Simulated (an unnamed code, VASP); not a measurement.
## In4Te3 (Pnnm) in two plane-wave programs

Aim: how closely do two programs agree when they are given the same cell, functional and k mesh? Of the first pair: The structure shown is the start of the unnamed-code relaxation below; VASP solves that cell, so the two are compared at the walk's first step.

Method: plane waves, with VASP 6.6.1 beside it; PBE, in the unnamed code.

## 1. Set-up

It takes space group Pnnm (No. 58, orthorhombic). Conventional cell: a = 12.974 Å, b = 16.009 Å, c = 4.473 Å, α = 90.00°, β = 90.00°, γ = 90.00°. In has 1 In at 2.83 Å and 3 Te at 2.85 to 2.92 Å nearest. In has 2 In at 2.80 to 2.83 Å and 4 Te at 3.03 to 3.68 Å nearest. In has 5 Te at 3.17 to 3.56 Å nearest. Nearest to In lie 1 In at 2.80 Å and 3 Te at 2.86 to 2.91 Å. Nearest to Te lie 5 In at 2.86 to 3.68 Å. Te has 5 In at 2.85 to 3.33 Å nearest. Farther neighbours and most contacts between anions are not listed.

## 2. The unnamed code: relaxation, PBE

The unnamed code runs on its default PAW (the set named soft_2) files.

The two programs are compared at the cell with which this relaxation starts, whose forces are those of its first step.

Contents of input.yaml:

```yaml
crystal:
  lattice:
    - [12.9743431, 0.0, 0.0]
    - [0.0, 16.0088452, 0.0]
    - [0.0, 0.0, 4.4725273]
  atoms:
    - { symbol: In, position: [0.65408395, 0.2850281, 0.0] }
    - { symbol: In, position: [0.34591605, 0.7149719, 0.0] }
    - { symbol: In, position: [0.47308402, 0.18641266, 0.0] }
    - { symbol: In, position: [0.60808755, 0.57216913, 0.0] }
    - { symbol: In, position: [0.15408395, 0.2149719, 0.5] }
    - { symbol: In, position: [0.89191245, 0.07216913, 0.5] }
    - { symbol: In, position: [0.35436309, 0.04016753, 0.0] }
    - { symbol: In, position: [0.84591605, 0.7850281, 0.5] }
    - { symbol: In, position: [0.14563691, 0.54016753, 0.5] }
    - { symbol: In, position: [0.52691598, 0.81358734, 0.0] }
    - { symbol: In, position: [0.85436309, 0.45983247, 0.5] }
    - { symbol: In, position: [0.64563691, 0.95983247, 0.0] }
    - { symbol: In, position: [0.10808755, 0.92783087, 0.5] }
    - { symbol: In, position: [0.97308402, 0.31358734, 0.5] }
    - { symbol: In, position: [0.02691598, 0.68641266, 0.5] }
    - { symbol: In, position: [0.39191245, 0.42783087, 0.0] }
    - { symbol: Te, position: [0.35208128, 0.92873266, 0.5] }
    - { symbol: Te, position: [0.86086126, 0.22457512, 0.0] }
    - { symbol: Te, position: [0.85208128, 0.57126734, 0.0] }
    - { symbol: Te, position: [0.14198965, 0.09857517, 0.0] }
    - { symbol: Te, position: [0.13913874, 0.77542488, 0.0] }
    - { symbol: Te, position: [0.64791872, 0.07126734, 0.5] }
    - { symbol: Te, position: [0.36086126, 0.27542488, 0.5] }
    - { symbol: Te, position: [0.64198965, 0.40142483, 0.5] }
    - { symbol: Te, position: [0.85801035, 0.90142483, 0.0] }
    - { symbol: Te, position: [0.14791872, 0.42873266, 0.0] }
    - { symbol: Te, position: [0.35801035, 0.59857517, 0.5] }
    - { symbol: Te, position: [0.63913874, 0.72457512, 0.5] }
basis:
  ecutwfc: 420
  xc_grid: 2
hamiltonian:
  xc: pbe
kpoints:
  mp_grid: { grid: [3, 3, 9] }
scf:
  occupations: { method: fermi_dirac, width: 0.05 }
  max_iter: 150
output:
  forces: true
  stress: true
relax:
  f_tol: 0.01
  max_steps: 60
  cell: {}
checkpoint:
  write: "../pbe.run"
  compress: false
  write_wavefunctions: false
  write_every: 100000
```

Run with:

```sh
dft run input.yaml --threads 4 --pin off --max-ram 5652MiB --backend cpu --events-out ev --progress --plain --runs-dir out
```

Numbers of over 12 decimals in the logs are rounded to 6 here.

Log:

```text
Engine: dft, aarch64-unknown-linux-gnu
Pseudopotentials: kind: paw
Pseudopotential: In, paw, valence charge 13, recommended cutoff 420 eV (normal), In.paw
Pseudopotential: Te, paw, valence charge 16, recommended cutoff 420 eV (normal), Te.paw
Functional definition: PBE
  parameter kappa = 0.804
  parameter beta = 0.066725
  exchange = pbe_x(kappa = kappa, mu = beta*pi^2/3)
  correlation = pbe_c(beta = beta)
Crystal: 28 atoms, lattice volume = 928.963 Å³
Basis set: ecut = 420 eV, 18185 PW (Γ), exchange–correlation on 180×216×60 points (8 copies of the dense FFT grid, shifted against one another)
Bands: 240, of which v1, the nominal top of the filled ones, is band 200 counted from 1 (199 counted from 0)
Symmetry: 8 space group operations
Space group: Pnnm (ITA 58), of the structure as read, at distance tolerance 9.8e-5 Å
k-points: 20 of 81
Non-local potential: In, projectors of the file, l = 0: 2, l = 1: 2, l = 2: 2, l = 3: 2
Non-local potential: Te, projectors of the file, l = 0: 2, l = 1: 2, l = 2: 2, l = 3: 2
PAW form: soft (Blöchl's): semilocal exchange-correlation on the pseudo side does not see the compensation charge
PAW one-centre angular grid: In, 590 points (default); XC on 64 Gauss nodes
PAW one-centre angular grid: Te, 590 points (default); XC on 64 Gauss nodes
Initial density: superposition of atomic densities (neutral atoms: chi_scale 0, normalization atom), corrected by the library's trained network
Initial wavefunctions: pseudopotential atomic-orbital guess
Functional: x = pbe(κ = 0.804, μ = 0.219515), c = pbe(β = 0.066725)
SCF iter   1: F=—  HF=-173332.949863 eV  |F-HF|=—  |Δ(HF+E_count)|=         —  Δρ=1.55e-3  dr2=6.59e-2  ethr=1.77e-3  ⟨swp⟩=6.0  Hψ=19131  notcnv=0  defer=201
preconditioner: auto → Resta (q_TF=auto, 2.371 Å⁻¹)  ε∞=3.4  [insulator: Δε(μ)=0.193 eV  Ē_g=13.272 eV  σ=0.050 eV  W_gap=0.74  n_scr=206 (ndim 8)  ℏωp=20.4 eV  f_vac=0.019  D(μ)=0.17/eV (n_scr^D=0)  ε∞_Penn≈3.4]
SCF iter   2: F=—  HF=-173332.934254 eV  |F-HF|=—  |Δ(HF+E_count)|=   1.56e-2  Δρ=8.19e-4  dr2=9.39e-3  ethr=1.65e-5  ⟨swp⟩=2.0  Hψ=7283  notcnv=0  defer=428
SCF iter   3: F=—  HF=-173332.934668 eV  |F-HF|=—  |Δ(HF+E_count)|=   4.14e-4  Δρ=2.97e-4  dr2=1.46e-3  ethr=2.35e-6  ⟨swp⟩=2.0  Hψ=5404  notcnv=0  defer=428
SCF iter   4: F=—  HF=-173332.934950 eV  |F-HF|=—  |Δ(HF+E_count)|=   2.83e-4  Δρ=1.03e-4  dr2=1.57e-4  ethr=3.66e-7  ⟨swp⟩=2.0  Hψ=5273  notcnv=0  defer=428
SCF iter   5: F=—  HF=-173332.935034 eV  |F-HF|=—  |Δ(HF+E_count)|=   8.38e-5  Δρ=3.14e-5  dr2=1.79e-5  ethr=3.93e-8  ⟨swp⟩=2.8  Hψ=7877  notcnv=0  defer=428
SCF iter   6: F=—  HF=-173332.935017 eV  |F-HF|=—  |Δ(HF+E_count)|=   1.72e-5  Δρ=1.18e-5  dr2=1.73e-6  ethr=4.48e-9  ⟨swp⟩=2.0  Hψ=6932  notcnv=0  defer=428
SCF iter   7: F=—  HF=-173332.935019 eV  |F-HF|=—  |Δ(HF+E_count)|=   1.88e-6  Δρ=3.14e-6  dr2=1.53e-7  ethr=4.33e-10  ⟨swp⟩=3.0  Hψ=8422  notcnv=0  defer=428
SCF iter   8: F=-173332.935019 eV  HF=-173332.935019 eV  |F-HF|=5.53e-9  |Δ(HF+E_count)|=   7.98e-8  Δρ=1.10e-6  dr2=1.85e-8  ethr=2.50e-11  ⟨swp⟩=4.0  Hψ=14482  notcnv=0
SCF 1 converged in 8 iterations: F = -173332.935019 eV  dr2 = 1.85e-8
  greatest PAW one-centre occupation: 0.998 electrons in one spin orbital (limit 2), on the Te atom at site 25 (counted from 0), in its partial waves of l = 2
relax step   1: F+E_penalty+E_count = -173332.93501900 eV  Δ(F+E_penalty+E_count) = +0.000e0 eV  max|allowed force component| = 1.577e-1 eV/Å  Δτ_max = 0.0000 Å  P = +0.974 GPa  Ω = 928.963 Å³  (8 SCF iters, dr2 threshold 1.00e-7 eV, accepted)
[...]
relax step   4: F+E_penalty+E_count = -173333.02460460 eV  Δ(F+E_penalty+E_count) = -1.187e-3 eV  max|allowed force component| = 8.939e-3 eV/Å  Δτ_max = 0.0104 Å  P = +0.011 GPa  Ω = 948.166 Å³  energy of the carried Pulay correction = -3.781e-3 eV  (7 SCF iters, dr2 threshold 1.62e-8 eV, accepted)
[...]
relax step   5: F+E_penalty+E_count = -173333.02829708 eV  Δ(F+E_penalty+E_count) = -3.692e-3 eV  max|allowed force component| = 8.922e-3 eV/Å  Δτ_max = 0.0000 Å  P = +0.010 GPa  Ω = 948.166 Å³  stress off target by 2.60e-2 GPa  SCF on the basis re-selected at this cell (its energy is not comparable with the rows above)  (6 SCF iters)
basis re-selected at this cell: Δ(F+E_penalty+E_count) = -3.692e-3 eV, ΔP = -0.001 GPa vs the last step (what re-selecting the basis moved, of the pressure what is left beyond the Pulay correction that the steps carried, after the strain that the cell walked since its last selection, with what the two solves' SCF thresholds leave and, on support functions, any second-order correction that the steps lacked; it is no measure of the basis error at this ecutwfc). The dense FFT grid was sized anew with the basis: this SCF ran on 90×108×32 points, the steps before it on 90×108×30, so part of this shift can come from that change (see relax.cell in the input reference). [rest of the remark cut]
SCF converged after 6 iterations
Free energy (F): -173333.028297 eV
Harris-Foulkes:  -173333.028297 eV  (|F-HF|=1.75e-10)
Internal energy: -173333.025713 eV  (E = F + TS)
E sigma→0 (E₀):  -173333.027005 eV
Entropy (-TS):   -0.002584 eV (-0.092 meV/atom)
Fermi energy:    7.610135 eV
--- Per-component energies (eV) ---
  E_band       = -4217.748359
  E_kinetic    = 6016.660185
  E_local      = -36516.000257  (includes V_loc(G=0)·N_el)
  E_nonlocal   = 2142.243904
  E_hartree    = 18168.259534
  E_xc         = -4934.418194
  E_vxc        = -2832.155046  (∫ρ·V_xc dr)
  E_paw        = -122396.107227  (= ΣΔE_a)
  E_vpaw       = -9365.014619  (= ΣTr[D̂ρ^β])
  E_aug_tail   = -0.001850  (compensation charges beyond the density's cutoff)
  E_ewald      = -35813.661808
  E_smearing   = -0.002584  (= −TS)
  E_closure    = -0.000000  (closes the sum)
  Σ components = -173333.028297   (vs F -173333.028297, Δ=0.00e0)
--- Forces (eV/Å), atoms counted from 1 ---
  atom   1  In     0.00470405    -0.00554430     0.00000000
  atom   2  In    -0.00470405     0.00554430    -0.00000000
  atom   3  In     0.00535424    -0.00860689     0.00000000
  atom   4  In     0.00471130    -0.00892236     0.00000000
  atom   5  In     0.00470405     0.00554430     0.00000000
  atom   6  In    -0.00471130    -0.00892236     0.00000000
  atom   7  In    -0.00462820     0.00310603     0.00000000
  atom   8  In    -0.00470405    -0.00554430    -0.00000000
  atom   9  In     0.00462820     0.00310603    -0.00000000
  atom  10  In    -0.00535424     0.00860689    -0.00000000
  atom  11  In    -0.00462820    -0.00310603     0.00000000
  atom  12  In     0.00462820    -0.00310603     0.00000000
  atom  13  In     0.00471130     0.00892236    -0.00000000
  atom  14  In     0.00535424     0.00860689    -0.00000000
  atom  15  In    -0.00535424    -0.00860689     0.00000000
  atom  16  In    -0.00471130     0.00892236    -0.00000000
  atom  17  Te     0.00192735    -0.00716377     0.00000000
  atom  18  Te    -0.00239299    -0.00113280     0.00000000
  atom  19  Te     0.00192735     0.00716377     0.00000000
  atom  20  Te     0.00296726    -0.00567153    -0.00000000
  atom  21  Te     0.00239299     0.00113280    -0.00000000
  atom  22  Te    -0.00192735     0.00716377    -0.00000000
  atom  23  Te    -0.00239299     0.00113280     0.00000000
  atom  24  Te     0.00296726     0.00567153    -0.00000000
  atom  25  Te    -0.00296726     0.00567153     0.00000000
  atom  26  Te    -0.00192735    -0.00716377    -0.00000000
  atom  27  Te    -0.00296726    -0.00567153     0.00000000
  atom  28  Te     0.00239299    -0.00113280    -0.00000000
  max |Σ_I F_I| component: 6.07e-18 eV/Å
--- Stress (GPa, compression-positive) ---
       -0.012398      -0.000000       0.000000
       -0.000000       0.015406       0.000000
        0.000000       0.000000       0.025969
  P = ⅓ Tr σ = 0.0097 GPa (0.097 kbar)
--- Relaxed structure (4 steps of the walk, 4 accepted, 1 SCFs on fresh bases) ---
  F+E_penalty+E_count = -173333.02829708 eV   max|allowed force component| = 8.922e-3 eV/Å   (the final SCF, on the basis selected at the relaxed cell)
  cell:  # Å, volume = 948.1662 Å³
    - [13.044375, 0, 0]
    - [0, 16.110384, 0]
    - [0, 0, 4.511857]
  atoms:
    - { symbol: In, position: [0.656409, 0.285252, 0] }
    - { symbol: In, position: [0.343591, 0.714748, 0.0] }
    - { symbol: In, position: [0.474169, 0.185483, 0] }
    - { symbol: In, position: [0.608173, 0.571562, 0] }
    - { symbol: In, position: [0.156409, 0.214748, 0.5] }
    - { symbol: In, position: [0.891827, 0.071562, 0.5] }
    - { symbol: In, position: [0.353474, 0.038739, 0] }
    - { symbol: In, position: [0.843591, 0.785252, 0.5] }
    - { symbol: In, position: [0.146526, 0.538739, 0.5] }
    - { symbol: In, position: [0.525831, 0.814517, 0] }
    - { symbol: In, position: [0.853474, 0.461261, 0.5] }
    - { symbol: In, position: [0.646526, 0.961261, 0] }
    - { symbol: In, position: [0.108173, 0.928438, 0.5] }
    - { symbol: In, position: [0.974169, 0.314517, 0.5] }
    - { symbol: In, position: [0.025831, 0.685483, 0.5] }
    - { symbol: In, position: [0.391827, 0.428438, 0] }
    - { symbol: Te, position: [0.353650, 0.926722, 0.5] }
    - { symbol: Te, position: [0.863684, 0.224053, 0] }
    - { symbol: Te, position: [0.853650, 0.573278, 0.0] }
    - { symbol: Te, position: [0.139938, 0.097404, 0] }
    - { symbol: Te, position: [0.136316, 0.775947, 0] }
    - { symbol: Te, position: [0.646350, 0.073278, 0.5] }
    - { symbol: Te, position: [0.363684, 0.275947, 0.5] }
    - { symbol: Te, position: [0.639938, 0.402596, 0.5] }
    - { symbol: Te, position: [0.860062, 0.902596, 0] }
    - { symbol: Te, position: [0.146350, 0.426722, 0] }
    - { symbol: Te, position: [0.360062, 0.597404, 0.5] }
    - { symbol: Te, position: [0.636316, 0.724053, 0.5] }
```

The job ended after 6.4 min (4 threads of Arm Neoverse V2, shared host).

Reading the cycles: dr2 is the Hartree energy of the density residual (eV), the measure of convergence; HF is the Harris–Foulkes estimate of the energy, which meets the free energy F at convergence.

(Continued in part 2 of 3.)

[Lines on the potential files, build, host, timing and source positions are cut from VASP's logs without a mark.]

[Logs are printed without paths, hosts, clocks, repeated set-up lines and the standing remarks that a program may print on its own settings, such as how far it seeks lower states.]

[Hosts, paths, dates, database ids (printed as entryN), source tags and the programs' standing remarks are cut or masked in the printed files.]

[VASP runs that did not converge can be left out without a line of their own.]
